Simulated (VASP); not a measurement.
# Lu3GaC (Pm-3m) in VASP: a series of runs

One crystal, Lu3GaC, is run at these levels: PBEsol; tasks: single point.

Program: VASP 6.6.1. These are calculated values, not measurements. Logs are shortened: lines on timing, memory, paths and dates and some standing lists are left out, and cuts for length are marked.

## Step 1: Starting point

The structure is cubic, space group Pm-3m (No. 221). The conventional cell has a = 4.606 Å, b = 4.606 Å, c = 4.606 Å, α = 90.00°, β = 90.00°, γ = 90.00°. Lu (site symmetry 4/mmm) has 2 C at 2.30 Å as nearest neighbours. Around Ga (site symmetry m-3m) lie 12 Lu at 3.26 Å. C (site symmetry m-3m) is surrounded by 6 Lu at 2.30 Å.

The cell comes from a database or a generator and needn't be the stable form of this composition.

## Step 2: Single point, PBEsol

File INCAR:

```
SYSTEM = Lu3GaC
ALGO = Normal
EDIFF = 1E-6
ENCUT = 520
GGA = PS
ISIF = 2
ISMEAR = 1
LASPH = .True.
LCHARG = .False.
LREAL = .False.
LWAVE = .False.
NBANDS = 54
NELM = 80
PREC = Accurate
SIGMA = 0.05
```

File KPOINTS:

```
k-points
0
Gamma
  5 5 5
  0 0 0
```

File POSCAR:

```
Lu3GaC
1.0
    4.6063102476      0.0000000000      0.0000000000
    0.0000000000      4.6063102476      0.0000000000
    0.0000000000      0.0000000000      4.6063102476
Lu Ga C
3 1 1
Direct
    0.5000000000      0.0000000000      0.0000000000
    0.0000000000      0.5000000000      0.0000000000
    0.0000000000      0.0000000000      0.5000000000
    0.5000000000      0.5000000000      0.5000000000
    0.0000000000      0.0000000000      0.0000000000
```

Potentials or basis: VASP PAW PBE potentials, release 64 (Lu, Ga_d, C).

Launch:

```
> cat potpaw_PBE.64/Lu/POTCAR potpaw_PBE.64/Ga_d/POTCAR potpaw_PBE.64/C/POTCAR > POTCAR
> mpirun -np 1 vasp_std > vasp.out
```

OUTCAR:

```text
SYSTEM = Lu3GaC
   EDIFF = 1E-6
   ENCUT = 520
   GGA = PS
   ISIF = 2
   ISMEAR = 1
   LASPH = .True.
   LREAL = .False.
   NELM = 80
   PREC = Accurate

 ion  position               nearest neighbor table
   1  0.500  0.000  0.000-   5 2.30   5 2.30   4 3.26   2 3.26   3 3.26   4 3.26   2 3.26   4 3.26
                             4 3.26   2 3.26   3 3.26   3 3.26   3 3.26   2 3.26
   2  0.000  0.500  0.000-   5 2.30   5 2.30   4 3.26   1 3.26   3 3.26   4 3.26   1 3.26   3 3.26
                             3 3.26   3 3.26   1 3.26   4 3.26   4 3.26   1 3.26
   3  0.000  0.000  0.500-   5 2.30   5 2.30   4 3.26   1 3.26   1 3.26   2 3.26   2 3.26   2 3.26
                             4 3.26   2 3.26   1 3.26   4 3.26   1 3.26   4 3.26
   4  0.500  0.500  0.500-   1 3.26   2 3.26   3 3.26   1 3.26   2 3.26   1 3.26   3 3.26   1 3.26
                             2 3.26   3 3.26   2 3.26   3 3.26
   5  0.000  0.000  0.000-   1 2.30   2 2.30   3 2.30   3 2.30   2 2.30   1 2.30

  LATTYP: Found a simple cubic cell.
 ALAT       =     4.6063102476

  Lattice vectors:

 A1 = (   4.6063102476,   0.0000000000,   0.0000000000)
 A2 = (   0.0000000000,   4.6063102476,   0.0000000000)
 A3 = (   0.0000000000,   0.0000000000,   4.6063102476)

Analysis of symmetry for initial positions (statically):
=====================================================================
 Subroutine PRICEL returns:
 Original cell was already a primitive cell.

 Routine SETGRP: Setting up the symmetry group for a
 simple cubic supercell.

 Subroutine GETGRP returns: Found 48 space group operations
 (whereof 48 operations were pure point group operations)
 out of a pool of 48 trial point group operations.

The static configuration has the point symmetry O_h .

Analysis of symmetry for dynamics (positions and initial velocities):
=====================================================================
 Subroutine PRICEL returns:
 Original cell was already a primitive cell.

 Routine SETGRP: Setting up the symmetry group for a
 simple cubic supercell.

 Subroutine GETGRP returns: Found 48 space group operations
 (whereof 48 operations were pure point group operations)
 out of a pool of 48 trial point group operations.

The dynamic configuration has the point symmetry O_h .

 Subroutine INISYM returns: Found 48 space group operations
 (whereof 48 operations are pure point group operations),
 and found     1 'primitive' translations

[... 88 lines left out ...]
   NSW    =      0    number of steps for IOM
   IBRION =     -1    ionic relax: 0-MD 1-quasi-New 2-CG
   NFREE  =      0    steps in history (QN), initial steepest desc. (CG)
   ISIF   =      2    stress and relaxation
   ISYM   =      2    0-nonsym 1-usesym 2-fastsym
   POTIM  = 0.5000    time-step for ionic-motion
   TEBEG  =    0.0;   TEEND  =   0.0 temperature during run
   PSTRESS=    0.0 pullay stress
   NELECT =      92.0000    total number of electrons
   NUPDOWN=      -1.0000    fix difference up-down
   EMIN   =  10.00;   EMAX   =-10.00  energy-range for DOS
   EFERMI =   0.00;   METHOD = LEGACY
   ISMEAR =     1;   SIGMA  =   0.05  broadening in eV -4-tet -1-fermi 0-gaus
   EFERMI_NEDOS =   21; number of points for ismear=-14 and -15
   IALGO  =     38    algorithm
   IMIX   =      4    mixing-type and parameters
     AMIX     =   0.40;   BMIX     =  1.00
     AMIX_MAG =   1.60;   BMIX_MAG =  1.00
  volume/ion in A,a.u.               =      19.55       131.91
  Fermi-wavevector in a.u.,A,eV,Ry     =   1.604418  3.031911 35.023544  2.574158
  Thomas-Fermi vector in A             =   2.700926
   LORBIT       =      0    0 simple, 1 ext, 2 COOP (PROOUT), +10 PAW based schemes
   GGA     = PS    functional components
   LHFCALC =     F    Hartree Fock is set to
   AEXX    =    0.0000 exact exchange contribution
   IVDW    =     0    specifies the selected vdW correction
   LEPSILON=     F    determine dielectric tensor
   LRPA    =     F    only Hartree local field effects (RPA)
 non-spin polarized calculation
 Methfessel and Paxton  Order N= 1 SIGMA  =   0.05
  energy-cutoff  :      520.00
  volume of cell :       97.74
 maximum number of plane-waves:      2652
 NGX is ok and might be reduce to    36
   NGX = 17   NGY = 17   NGZ = 17

 number of electron      92.0000040 magnetization

 Free energy of the ion-electron system (eV)
  ---------------------------------------------------
  ext. energy  EPLUGINS =         0.00000000
  ---------------------------------------------------
  free energy    TOTEN  =       -30.48683823 eV

  energy without entropy =      -30.48557995  energy(sigma->0) =      -30.48641880

 E-fermi :   2.9343     XC(G=0): -11.6368

 val. band max:        2.9293353360   @ k =   0.2000   0.0000   0.0000
 cond. band min:       3.0378298389   @ k =   0.0000   0.0000   0.0000
 fundamental gap:      0.1084945029
 Fermi energy:         2.9343355391

 k-point     1 :       0.0000    0.0000    0.0000
  band No.  band energies     occupation
      1     -52.3552      2.00000
      2     -52.2864      2.00000
      3     -52.2864      2.00000
      4     -23.3794      2.00000
      5     -23.3794      2.00000
      6     -23.3794      2.00000
[... 559 lines left out ...]
     53       7.9279      0.00000
     54       8.1414      0.00000

------------------------ aborting loop because EDIFF is reached ----------------------------------------

  FORCE on cell =-STRESS in cart. coord.  units (eV):
  Direction    XX          YY          ZZ          XY          YZ          ZX
  --------------------------------------------------------------------------------------
  -------------------------------------------------------------------------------------
  Total        2.0430643      2.0430643      2.0430643     -0.0000000      0.0000000     -0.0000000
  in kB       33.4913821     33.4913821     33.4913821     -0.0000000      0.0000000     -0.0000000
  external PRESSURE =      33.4913821 kB  Pullay stress =       0.0000000 kB

 VOLUME and BASIS-vectors are now :
 -----------------------------------------------------------------------------
  energy-cutoff  :      520.00
  volume of cell :       97.74
      direct lattice vectors                 reciprocal lattice vectors
     4.606310248  0.000000000  0.000000000     0.217093497  0.000000000  0.000000000
     0.000000000  4.606310248  0.000000000     0.000000000  0.217093497  0.000000000
     0.000000000  0.000000000  4.606310248     0.000000000  0.000000000  0.217093497

 POSITION                                       TOTAL-FORCE (eV/Angst)
 -----------------------------------------------------------------------------------
      2.30316      0.00000      0.00000         0.000000      0.000000      0.000000
      0.00000      2.30316      0.00000         0.000000      0.000000      0.000000
      0.00000      0.00000      2.30316         0.000000      0.000000      0.000000
      2.30316      2.30316      2.30316         0.000000      0.000000      0.000000
      0.00000      0.00000      0.00000         0.000000      0.000000      0.000000
 -----------------------------------------------------------------------------------
    total drift:                                0.000000      0.000000     -0.000000

  FREE ENERGIE OF THE ION-ELECTRON SYSTEM (eV)
  ---------------------------------------------------
  free  energy   TOTEN  =       -30.4868382301 eV

  energy  without entropy=      -30.4855799515  energy(sigma->0) =      -30.48641880
```

stdout:

```text
POSCAR found type information on POSCAR LuGaC
 POSCAR found :  3 types and       5 ions
 scaLAPACK will be used
 -----------------------------------------------------------------------------
|                                                                             |
|                                                                             |
|     You enforced a specific xc type in the INCAR file but a different       |
|     I HOPE YOU KNOW WHAT YOU ARE DOING!                                     |
|                                                                             |
 -----------------------------------------------------------------------------

 LDA part: xc-table for (Slater+PW92), standard interpolation
 POSCAR, INCAR and KPOINTS ok, starting setup
 FFT: planning ... GRIDC
 FFT: planning ... GRID_SOFT
 FFT: planning ... GRID
 WAVECAR not read
 entering main loop
```

Run time: 60 s. Hardware: 1 thread of Intel Xeon Platinum 8559C (Emerald Rapids), shared host; peak memory 0.23 GiB.

Results:

- Free energy: -30.4868 eV
- Pressure: 3.3 GPa
- Band gap on the k mesh: none (metal or under the smearing width)

Levels at points of the mesh, in eV from the Fermi level:
```
           k point  band 43  band 44  band 45  band 46  band 47  band 48  band 49  band 50
(0.00, 0.00, 0.00)    -0.21    -0.21    -0.21     0.10     0.10     0.10     2.35     2.35
```

Caveat: the PAW data sets were made with another functional, which shifts forces and pressure a little. The run has no spin-orbit coupling, so splittings on Lu are missing.

## Step 3: Single point, PBEsol

This run uses another cell than the first one, of 20.16 Å³/atom, 1.032 times its volume.

File INCAR:

```
SYSTEM = Lu3GaC
  PREC = Accurate
  ENCUT = 520
  EDIFF = 1E-6
  ISMEAR = 1
  SIGMA = 0.05
  LREAL = .False.
  LASPH = .True.
  NELM = 60
  ALGO = Normal
  ISIF = 2
  LWAVE = .False.
  LCHARG = .False.
  GGA = PS
  NBANDS = 54
```

File KPOINTS:

```
Automatic mesh
0
Gamma
  5 5 5
  0 0 0
```

POSCAR, as its differences from that of step 2:

```diff
@@ -2,5 +2,5 @@
 1.0
-    4.6063102476      0.0000000000      0.0000000000
-    0.0000000000      4.6063102476      0.0000000000
-    0.0000000000      0.0000000000      4.6063102476
+    4.6542960994      0.0000000000      0.0000000000
+    0.0000000000      4.6542960994      0.0000000000
+    0.0000000000      0.0000000000      4.6542960994
 Lu Ga C
```

Potentials or basis: VASP PAW PBE potentials, release 64 (Lu, Ga_d, C).

Launch:

```
> cat potpaw_PBE.64/Lu/POTCAR potpaw_PBE.64/Ga_d/POTCAR potpaw_PBE.64/C/POTCAR > POTCAR
> mpirun -np 1 vasp_std > vasp.out
```

OUTCAR:

```text
SYSTEM = Lu3GaC
   PREC = Accurate
   ENCUT = 520
   EDIFF = 1E-6
   ISMEAR = 1
   LREAL = .False.
   LASPH = .True.
   NELM = 60
   ISIF = 2
   GGA = PS

 ion  position               nearest neighbor table
   1  0.500  0.000  0.000-   5 2.33   5 2.33   4 3.29   2 3.29   3 3.29   4 3.29   2 3.29   4 3.29
                             4 3.29   2 3.29   3 3.29   3 3.29   3 3.29   2 3.29
   2  0.000  0.500  0.000-   5 2.33   5 2.33   4 3.29   1 3.29   3 3.29   4 3.29   1 3.29   3 3.29
                             3 3.29   3 3.29   1 3.29   4 3.29   4 3.29   1 3.29
   3  0.000  0.000  0.500-   5 2.33   5 2.33   4 3.29   1 3.29   1 3.29   2 3.29   2 3.29   2 3.29
                             4 3.29   2 3.29   1 3.29   4 3.29   1 3.29   4 3.29
   4  0.500  0.500  0.500-   1 3.29   2 3.29   3 3.29   1 3.29   2 3.29   1 3.29   3 3.29   1 3.29
                             2 3.29   3 3.29   2 3.29   3 3.29
   5  0.000  0.000  0.000-   1 2.33   2 2.33   3 2.33   3 2.33   2 2.33   1 2.33

  LATTYP: Found a simple cubic cell.
 ALAT       =     4.6542960994

  Lattice vectors:

 A1 = (   4.6542960994,   0.0000000000,   0.0000000000)
 A2 = (   0.0000000000,   4.6542960994,   0.0000000000)
 A3 = (   0.0000000000,   0.0000000000,   4.6542960994)

Analysis of symmetry for initial positions (statically):
=====================================================================
 Subroutine PRICEL returns:
 Original cell was already a primitive cell.

 Routine SETGRP: Setting up the symmetry group for a
 simple cubic supercell.

 Subroutine GETGRP returns: Found 48 space group operations
 (whereof 48 operations were pure point group operations)
 out of a pool of 48 trial point group operations.

The static configuration has the point symmetry O_h .

Analysis of symmetry for dynamics (positions and initial velocities):
=====================================================================
 Subroutine PRICEL returns:
 Original cell was already a primitive cell.

[... 120 lines left out ...]
  Fermi-wavevector in a.u.,A,eV,Ry     =   1.587877  3.000652 34.305080  2.521352
  Thomas-Fermi vector in A             =   2.686967
   LORBIT       =      0    0 simple, 1 ext, 2 COOP (PROOUT), +10 PAW based schemes
   GGA     = PS    functional components
   LHFCALC =     F    Hartree Fock is set to
   AEXX    =    0.0000 exact exchange contribution
   IVDW    =     0    specifies the selected vdW correction
   LEPSILON=     F    determine dielectric tensor
   LRPA    =     F    only Hartree local field effects (RPA)
 non-spin polarized calculation
 Methfessel and Paxton  Order N= 1 SIGMA  =   0.05
  energy-cutoff  :      520.00
  volume of cell :      100.82
 maximum number of plane-waves:      2734
 NGX is ok and might be reduce to    36
   NGX = 17   NGY = 17   NGZ = 17

 number of electron      92.0000004 magnetization

 Free energy of the ion-electron system (eV)
  ---------------------------------------------------
  ext. energy  EPLUGINS =         0.00000000
  ---------------------------------------------------
  free energy    TOTEN  =       -30.52301642 eV

  energy without entropy =      -30.52172396  energy(sigma->0) =      -30.52258560

 E-fermi :   2.8059     XC(G=0): -11.4750

 val. band max:        2.8009896292   @ k =   0.2000   0.0000   0.0000
 cond. band min:       2.9385640991   @ k =   0.0000   0.0000   0.0000
 fundamental gap:      0.1375744699
 Fermi energy:         2.8059061666

 k-point     1 :       0.0000    0.0000    0.0000
  band No.  band energies     occupation
      1     -52.5907      2.00000
      2     -52.5311      2.00000
      3     -52.5311      2.00000
      4     -23.5730      2.00000
      5     -23.5730      2.00000
      6     -23.5730      2.00000
[... 559 lines left out ...]
     53       7.5804      0.00000
     54       7.8710      0.00000

------------------------ aborting loop because EDIFF is reached ----------------------------------------

  FORCE on cell =-STRESS in cart. coord.  units (eV):
  Direction    XX          YY          ZZ          XY          YZ          ZX
  --------------------------------------------------------------------------------------
  -------------------------------------------------------------------------------------
  Total        0.2997120      0.2997120      0.2997120      0.0000000     -0.0000000      0.0000000
  in kB        4.7626938      4.7626938      4.7626938      0.0000000     -0.0000000      0.0000000
  external PRESSURE =       4.7626938 kB  Pullay stress =       0.0000000 kB

 VOLUME and BASIS-vectors are now :
 -----------------------------------------------------------------------------
  energy-cutoff  :      520.00
  volume of cell :      100.82
      direct lattice vectors                 reciprocal lattice vectors
     4.654296099  0.000000000  0.000000000     0.214855260  0.000000000  0.000000000
     0.000000000  4.654296099  0.000000000     0.000000000  0.214855260  0.000000000
     0.000000000  0.000000000  4.654296099     0.000000000  0.000000000  0.214855260

 POSITION                                       TOTAL-FORCE (eV/Angst)
 -----------------------------------------------------------------------------------
      2.32715      0.00000      0.00000         0.000000      0.000000      0.000000
      0.00000      2.32715      0.00000         0.000000      0.000000      0.000000
      0.00000      0.00000      2.32715         0.000000      0.000000      0.000000
      2.32715      2.32715      2.32715         0.000000      0.000000      0.000000
      0.00000      0.00000      0.00000         0.000000      0.000000      0.000000
 -----------------------------------------------------------------------------------
    total drift:                                0.000000      0.000000     -0.000000

  FREE ENERGIE OF THE ION-ELECTRON SYSTEM (eV)
  ---------------------------------------------------
  free  energy   TOTEN  =       -30.5230164200 eV

  energy  without entropy=      -30.5217239610  energy(sigma->0) =      -30.52258560
```

It took 67 s on 1 thread of Intel Xeon Platinum 8559C (Emerald Rapids), shared host; peak memory 0.23 GiB.

Results:

- Free energy: -30.5230 eV
- Pressure: 0.5 GPa
- Band gap on the k mesh: none (metal or under the smearing width)

Caveat: the PAW data sets were made with another functional, which shifts forces and pressure a little. The run has no spin-orbit coupling, so splittings on Lu are missing.

[end of part 1 of 2]
